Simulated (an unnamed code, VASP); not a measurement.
# Cross-check of FeO (Wuestite) between VASP and the unnamed code, part 2 of 2

Aim: how closely do two programs agree when they are given the same cell, functional and k mesh?  The cell comes out of the VASP series on this material, whose earlier steps may have relaxed, scaled or displaced it; both programs get it as it stands.

VASP 6.6.1 and the unnamed code.

So far: Starting point; VASP: relaxation of cell and atoms, LDA.

### Step 3. The unnamed code: relaxation of cell and atoms, LDA

Level of this step: the unnamed code beside VASP: Kohn-Sham DFT, plane waves, LDA (unnamed code).

The unnamed code runs on its default PAW (the set named soft_2) files.

The same cell, functional (in two slightly different forms), mesh and smearing now go to the unnamed code, which takes its cutoff from its data sets.

The input, input.yaml:

```yaml
crystal:
  lattice:
    - [0.0, 1.9365091581, 1.9365091581]
    - [1.9365091581, 0.0, 1.9365091581]
    - [4.4176098109, 4.4176098109, -0.5445914947]
  atoms:
    - { symbol: Fe, position: [0.0, 0.0, 0.0], spin: 3.0 }
    - { symbol: Fe, position: [0.0, 0.0, 0.5], spin: -3.0 }
    - { symbol: O, position: [0.5, 0.5, 0.25] }
    - { symbol: O, position: [0.5, 0.5, 0.75] }
hamiltonian:
  xc: lda
  pseudopotentials: { kind: paw }
magnetization:
  spin_polarized: true
kpoints:
  mp_grid: { grid: [8, 8, 8] }
scf:
  occupations: { method: gaussian, width: 0.03 }
relax:
  f_tol: 0.01
  max_steps: 60
  cell: { stress_tol: 0.05 }
output:
  forces: true
  stress: true
  write_density: true
  write_potential: true
  elf: true
  volumetric_format: npy
```

The run is started by

```bash
dft run input.yaml --threads 4 --pin off --max-ram 9216MiB --backend cpu --events-out ev --progress --plain --runs-dir out
```

Numbers of over 12 decimals in the logs are rounded to 6 here.

Log:

```text
Engine: dft, x86_64-unknown-linux-gnu
Pseudopotentials: kind: paw
Pseudopotential: Fe, paw, valence charge 16, recommended cutoff 420 eV (normal), Fe.paw
Pseudopotential: O, paw, valence charge 6, recommended cutoff 420 eV (normal), O.paw
Functional definition: SPW92
  exchange = slater_x
  correlation = pw_c
Crystal: 4 atoms, lattice volume = 35.175 Å³
Basis set: ecut = 420 eV, 709 PW (Γ)
Bands: 30, of which v1, the nominal top of the filled ones, is band 22 counted from 1 (21 counted from 0)
Symmetry: 12 space group operations
Space group: R-3m (ITA 166), of the structure as read, at distance tolerance 3.3e-5 Å
Magnetic group: BNS 166.102 (UNI 1332), of the structure as read, at distance tolerance 3.3e-5 Å
k-points: 65 of 512
Non-local potential: Fe, projectors of the file, l = 0: 3, l = 1: 2, l = 2: 3, l = 3: 1
Non-local potential: O, projectors of the file, l = 0: 2, l = 1: 2, l = 2: 1
PAW form: soft (Blöchl's): semilocal exchange-correlation on the pseudo side does not see the compensation charge
PAW frozen core: Fe, regenerated for the run's functional, and the local potential with it (the file was generated under x = pbe(κ = 0.804, μ = 0.219515), c = pbe(β = 0.066725))
PAW frozen core: O, regenerated for the run's functional, and the local potential with it (the file was generated under x = pbe(κ = 0.804, μ = 0.219515), c = pbe(β = 0.066725))
PAW one-centre angular grid: Fe, 590 points (default); XC on 64 Gauss nodes
PAW one-centre angular grid: O, 110 points (default); XC on 64 Gauss nodes
Initial density: superposition of atomic densities (chi_scale 0.1, normalization cell, long waves kept (reshape's long-wave potential 0.00 eV rms))
Starting moments: Σ|m| = 6 μB on 2 of 4 sites
Starting magnetic order: antiferromagnet; a translation exchanges its spin sublattices: spin-degenerate at every k-point
Initial wavefunctions: pseudopotential atomic-orbital guess
Functional: x = slater, c = lda
the translation (0, 0, 0.5) carries every atom to within crystal.symmetry.tolerance of an atom of its element with the starting moment reversed, but both spin channels are solved: the dense FFT box has an odd point count along it
SCF iter   1: F=—  HF=-9946.863784 eV  |F-HF|=—  |Δ(HF+E_count)|=         —  Δρ=9.20e-2 (↑9.20e-2 ↓9.20e-2)  dr2=6.94e0  dr2_m=8.63e-1  M=0.000 μB ∫|m|=6.156 μB  β_m=0.30  ethr=3.10e-3  ⟨swp⟩=4.9  Hψ=13809  notcnv=0
Mixer restart at iter 1: flushing history
preconditioner: auto → Kerker (q_TF=auto, 2.832 Å⁻¹)  [metal: Δε(μ)=0.000 eV  Ē_g=10.753 eV  σ=0.030 eV  W_gap=0.00  n_scr=16 (ndim 8)  ℏωp=33.1 eV  f_vac=0.000  D(μ)=4.60/eV (n_scr^D=68)]
spin=Collinear: Kerker preconditioning applied to the charge; magnetization (m = ρ↑ − ρ↓) channel mixes plain (no charge-response kernel on spin).
SCF iter   2: F=—  HF=-9947.808990 eV  |F-HF|=—  |Δ(HF+E_count)|=   9.45e-1  Δρ=5.06e-2 (↑5.06e-2 ↓5.06e-2)  dr2=1.31e0  dr2_m=5.07e-1  M=0.000 μB ∫|m|=6.319 μB  β_m=0.43  ethr=3.10e-3  ⟨swp⟩=3.9  Hψ=8607  notcnv=0  defer=390
SCF iter   3: F=—  HF=-9948.616197 eV  |F-HF|=—  |Δ(HF+E_count)|=   8.07e-1  Δρ=2.45e-2 (↑2.45e-2 ↓2.45e-2)  dr2=2.04e-1  dr2_m=1.41e-1  M=0.000 μB ∫|m|=6.463 μB  β_m=0.64  ethr=2.97e-3  ⟨swp⟩=2.2  Hψ=5658  notcnv=0  defer=362
SCF iter   4: F=—  HF=-9948.743985 eV  |F-HF|=—  |Δ(HF+E_count)|=         —  Δρ=7.09e-3 (↑7.08e-3 ↓7.09e-3)  dr2=3.38e-2  dr2_m=2.21e-3  M=0.000 μB ∫|m|=6.648 μB  β_m=0.64  ethr=4.63e-4  ⟨swp⟩=3.1  Hψ=6802  notcnv=0  defer=350
Mixer restart at iter 4: flushing history
SCF iter   5: F=—  HF=-9948.761528 eV  |F-HF|=—  |Δ(HF+E_count)|=   1.75e-2  Δρ=2.02e-3 (↑2.02e-3 ↓1.98e-3)  dr2=1.34e-3  dr2_m=7.31e-4  M=-0.000 μB ∫|m|=6.645 μB  β_m=0.68  ethr=7.67e-5  ⟨swp⟩=3.4  Hψ=7309  notcnv=0  defer=354
SCF iter   6: F=—  HF=-9948.761433 eV  |F-HF|=—  |Δ(HF+E_count)|=   9.46e-5  Δρ=2.01e-3 (↑1.97e-3 ↓2.01e-3)  dr2=3.05e-3  dr2_m=2.90e-4  M=0.000 μB ∫|m|=6.658 μB  β_m=0.76  ethr=3.05e-6  ⟨swp⟩=2.0  Hψ=7184  notcnv=0  defer=354
SCF iter   7: F=—  HF=-9948.761441 eV  |F-HF|=—  |Δ(HF+E_count)|=   7.91e-6  Δρ=5.46e-4 (↑5.24e-4 ↓5.46e-4)  dr2=1.83e-4  dr2_m=2.07e-6  M=-0.001 μB ∫|m|=6.657 μB  β_m=0.88  ethr=3.05e-6  ⟨swp⟩=2.0  Hψ=7346  notcnv=0  defer=354
SCF iter   8: F=—  HF=-9948.761512 eV  |F-HF|=—  |Δ(HF+E_count)|=   7.12e-5  Δρ=1.70e-4 (↑1.68e-4 ↓1.70e-4)  dr2=3.04e-5  dr2_m=6.73e-7  M=0.001 μB ∫|m|=6.657 μB  β_m=0.90  ethr=4.16e-7  ⟨swp⟩=2.6  Hψ=6347  notcnv=0  defer=354
SCF iter   9: F=—  HF=-9948.761512 eV  |F-HF|=—  |Δ(HF+E_count)|=   4.07e-7  Δρ=1.33e-4 (↑1.33e-4 ↓1.12e-4)  dr2=1.51e-5  dr2_m=1.67e-7  M=-0.000 μB ∫|m|=6.657 μB  β_m=0.76  ethr=6.92e-8  ⟨swp⟩=2.0  Hψ=6312  notcnv=0  defer=354
SCF iter  10: F=—  HF=-9948.761510 eV  |F-HF|=—  |Δ(HF+E_count)|=   2.51e-6  Δρ=4.66e-5 (↑4.66e-5 ↓3.93e-5)  dr2=1.78e-6  dr2_m=4.55e-8  M=-0.000 μB ∫|m|=6.657 μB  β_m=0.88  ethr=3.42e-8  ⟨swp⟩=2.2  Hψ=4955  notcnv=0  defer=354
SCF iter  11: F=—  HF=-9948.761509 eV  |F-HF|=—  |Δ(HF+E_count)|=   1.03e-7  Δρ=2.32e-5 (↑1.67e-5 ↓2.32e-5)  dr2=4.01e-7  dr2_m=2.92e-8  M=-0.000 μB ∫|m|=6.657 μB  β_m=0.94  ethr=4.04e-9  ⟨swp⟩=2.9  Hψ=6122  notcnv=0  defer=354
SCF iter  12: F=—  HF=-9948.761509 eV  |F-HF|=—  |Δ(HF+E_count)|=   1.08e-8  Δρ=1.24e-5 (↑1.04e-5 ↓1.24e-5)  dr2=1.57e-7  dr2_m=1.16e-8  M=-0.000 μB ∫|m|=6.657 μB  β_m=0.97  ethr=9.12e-10  ⟨swp⟩=1.8  Hψ=4346  notcnv=0  defer=354
SCF iter  13: F=—  HF=-9948.761509 eV  |F-HF|=—  |Δ(HF+E_count)|=   3.48e-9  Δρ=3.11e-6 (↑2.67e-6 ↓3.11e-6)  dr2=1.90e-8  dr2_m=4.73e-11  M=-0.000 μB ∫|m|=6.657 μB  β_m=0.90  ethr=3.56e-10  ⟨swp⟩=2.0  Hψ=4328  notcnv=0  defer=354
SCF iter  14: F=-9948.761509 eV  HF=-9948.761509 eV  |F-HF|=4.18e-8  |Δ(HF+E_count)|=  3.37e-10  Δρ=6.70e-6 (↑6.04e-6 ↓6.70e-6)  dr2=4.54e-8  dr2_m=5.67e-9  M=0.000 μB ∫|m|=6.657 μB  ethr=4.32e-11  ⟨swp⟩=5.2  Hψ=19103  notcnv=0
SCF 1 converged in 14 iterations: F = -9948.761509 eV  dr2 = 4.54e-8
  greatest PAW one-centre occupation: 1.006 electrons in one spin orbital (limit 2), on the Fe atom at site 0 (counted from 0), in its partial waves of l = 1
relax step   1: F+E_penalty+E_count = -9948.76150939 eV  Δ(F+E_penalty+E_count) = +0.000e0 eV  max|allowed force component| = 1.172e-4 eV/Å  Δτ_max = 0.0000 Å  P = +0.233 GPa  Ω = 35.175 Å³  (14 SCF iters, dr2 threshold 1.00e-7 eV, accepted)
[...]
relax step   2: F+E_penalty+E_count = -9948.76149320 eV  Δ(F+E_penalty+E_count) = +1.619e-5 eV  max|allowed force component| = 1.009e-4 eV/Å  Δτ_max = 0.0000 Å  P = +0.087 GPa  Ω = 35.188 Å³  energy of the carried Pulay correction = -6.884e-5 eV  (8 SCF iters, dr2 threshold 4.00e-7 eV, accepted)
[...]
relax step   3: F+E_penalty+E_count = -9948.76146512 eV  Δ(F+E_penalty+E_count) = +2.808e-5 eV  max|allowed force component| = 5.784e-5 eV/Å  Δτ_max = 0.0000 Å  P = -0.002 GPa  Ω = 35.195 Å³  energy of the carried Pulay correction = -1.065e-4 eV  (8 SCF iters, dr2 threshold 8.85e-8 eV, accepted)
[...]
relax step   4: F+E_penalty+E_count = -9948.76146668 eV  Δ(F+E_penalty+E_count) = -1.561e-6 eV  max|allowed force component| = 6.942e-5 eV/Å  Δτ_max = 0.0000 Å  P = -0.000 GPa  Ω = 35.195 Å³  energy of the carried Pulay correction = -1.049e-4 eV  (8 SCF iters, accepted)
[...]
relax step   5: F+E_penalty+E_count = -9948.76158569 eV  Δ(F+E_penalty+E_count) = -1.190e-4 eV  max|allowed force component| = 6.531e-5 eV/Å  Δτ_max = 0.0000 Å  P = +0.005 GPa  Ω = 35.195 Å³  stress off target by 1.82e-2 GPa  SCF on the basis re-selected at this cell (its energy is not comparable with the rows above)  (6 SCF iters)
basis re-selected at this cell: Δ(F+E_penalty+E_count) = -1.190e-4 eV, ΔP = +0.006 GPa vs the last step (what re-selecting the basis moved, of the pressure what is left beyond the Pulay correction that the steps carried, after the strain that the cell walked since its last selection, with what the two solves' SCF thresholds leave and, on support functions, any second-order correction that the steps lacked; it is no m [...]
SCF converged after 6 iterations
Magnetization: -0.0000 μB (22.0000 up, 22.0000 down)
Absolute magnetization: 6.6578 μB (∫|ρ↑−ρ↓|, with the PAW one-centre terms)
Spin contamination: 3.4172 ħ² per cell (⟨S²⟩ above its minimum at these occupations)
Per-site moments (μB) at R_I (Å): [(3.076002, 0.858952), (-3.076013, 0.858945), (-7.950809356929267e-6, 0.858945), (-7.950809356715904e-6, 0.858945)]
Free energy (F): -9948.761586 eV
Harris-Foulkes:  -9948.761586 eV  (|F-HF|=2.36e-11)
Internal energy: -9948.760050 eV  (E = F + TS)
E sigma→0 (E₀):  -9948.760818 eV
Entropy (-TS):   -0.001536 eV (-0.384 meV/atom)
Fermi energy:    16.272069 eV
--- Per-component energies (eV) ---
  E_band       = -442.115190
  E_kinetic    = 1040.242612
  E_local      = -4853.709236  (includes V_loc(G=0)·N_el)
  E_nonlocal   = 565.037505
  E_hartree    = 1985.352089
  E_xc         = -375.176306
  E_vxc        = -484.337545  (∫ρ·V_xc dr)
  E_paw        = -2912.622735  (= ΣΔE_a)
  E_vpaw       = -680.058902  (= ΣTr[D̂ρ^β])
  E_aug_tail   = 0.006286  (compensation charges beyond the density's cutoff)
  E_ewald      = -5398.887179
  E_core_change = 0.996914  (= ΣΔE_core)
  E_smearing   = -0.001536  (= −TS)
  E_closure    = -0.000000  (closes the sum)
  Σ components = -9948.761586   (vs F -9948.761586, Δ=0.00e0)
--- Forces (eV/Å), atoms counted from 1 ---
  atom   1  Fe     0.00000000    -0.00000000     0.00000000
  atom   2  Fe    -0.00000000     0.00000000     0.00000000
  atom   3  O     -0.00006531    -0.00006531     0.00006531
  atom   4  O      0.00006531     0.00006531    -0.00006531
  max |Σ_I F_I| component: 1.36e-20 eV/Å
--- Stress (GPa, compression-positive) ---
        0.005111       0.006555      -0.006555
        0.006555       0.005111      -0.006555
       -0.006555      -0.006555       0.005111
  P = ⅓ Tr σ = 0.0051 GPa (0.051 kbar)
--- Band table (eV; the first three rows and the last of 130) ---
  k-point 0 ↑: bands = [... 18 lower, 13.4624, 14.5048, 14.5048, 15.6987, 16.4396, 16.4396, 18.2159, 18.3215, ... 4 higher]
  k-point 1 ↑: bands = [... 18 lower, 13.4957, 14.7006, 14.7006, 15.7278, 16.4318, 16.4318, 18.2688, 18.2688, ... 4 higher]
  k-point 2 ↑: bands = [... 18 lower, 13.5168, 15.0868, 15.0868, 15.7806, 16.4097, 16.4097, 18.1310, 18.1310, ... 4 higher]
  k-point 64 ↓: bands = [... 18 lower, 14.5110, 15.0971, 15.3958, 16.2396, 16.9861, 17.4601, 18.3407, 18.5690, ... 4 higher]
--- Relaxed structure (4 steps of the walk, 4 accepted, 1 SCFs on fresh bases) ---
  F+E_penalty+E_count = -9948.76158569 eV   max|allowed force component| = 6.531e-5 eV/Å   (the final SCF, on the basis selected at the relaxed cell)
  cell:  # Å, volume = 35.1952 Å³
    - [0.0, 1.935781, 1.935781]
    - [1.935781, 0.0, 1.935781]
    - [4.421275, 4.421275, -0.549713]
  atoms:
    - { symbol: Fe, position: [0, 0, 0] }
    - { symbol: Fe, position: [-6.938893903907228e-17, -6.938893903907228e-17, 0.500000] }
    - { symbol: O, position: [0.499998, 0.499998, 0.250002] }
    - { symbol: O, position: [0.500002, 0.500002, 0.749998] }
```

It took 7.9 s on 4 threads of Intel Xeon Platinum 8488C (Sapphire Rapids), shared host; peak memory 0.5 GiB; 28 s of CPU time.

### Step 4. Side by side

Known differences besides the PAW data sets themselves: the two LDA forms differ slightly; both relaxations stop at a tolerance, which leaves soft axes loose, and VASP keeps its plane-wave basis; the data sets hold 44 valence electrons in the unnamed code (default PAW (the set named soft_2) files) and 28 in VASP; the cutoff is 420 eV in the unnamed code and 520 eV in VASP; the unnamed code makes its cores anew for this functional, VASP keeps those of its LDA data sets; the unnamed code adds a Pulay correction to the stress that steers its cell, VASP none; site moments are counted in spheres of each program's own size. Total energies have different zeros and are not compared.

Both answers:

```csv
quantity,unnamed code,VASP,difference
volume (Å³),35.20,35.23,-0.10 %
"edge a after relaxation, in the typed setting (Å)",2.738,2.739,-0.05 %
"edge c after relaxation, in the typed setting (Å)",6.277,6.277,-0.01 %
moment on Fe1 (μB),3.08,3.17,-0.09
moment on Fe2 (μB),-3.08,-3.17,+0.09
```

The walks stopped with 0.01 GPa left in the unnamed code and -0.08 GPa in VASP; each walk ends within a tolerance, so the volume difference is uncertain by about these residues over the bulk modulus, most in soft cells.

### Step 5. What came out

```
difference in volume (relaxation of cell and atoms, LDA) : -0.10 %
```

The difference in volume is -0.10 % (relaxation of cell and atoms, LDA), within the 1.2 % picked in this series as the mark of a large difference, as far as the stopping tolerances let one tell. How closely two codes agree says nothing of how well the functional describes the real material.

[Lines on the potential files, build, host, timing and source positions are cut from VASP's logs without a mark.]

[Logs are printed without paths, hosts, clocks, repeated set-up lines and the standing remarks that a program may print on its own settings, such as how far it seeks lower states.]

[Hosts, paths, dates, database ids (printed as entryN), source tags and the programs' standing remarks are cut or masked in the printed files.]
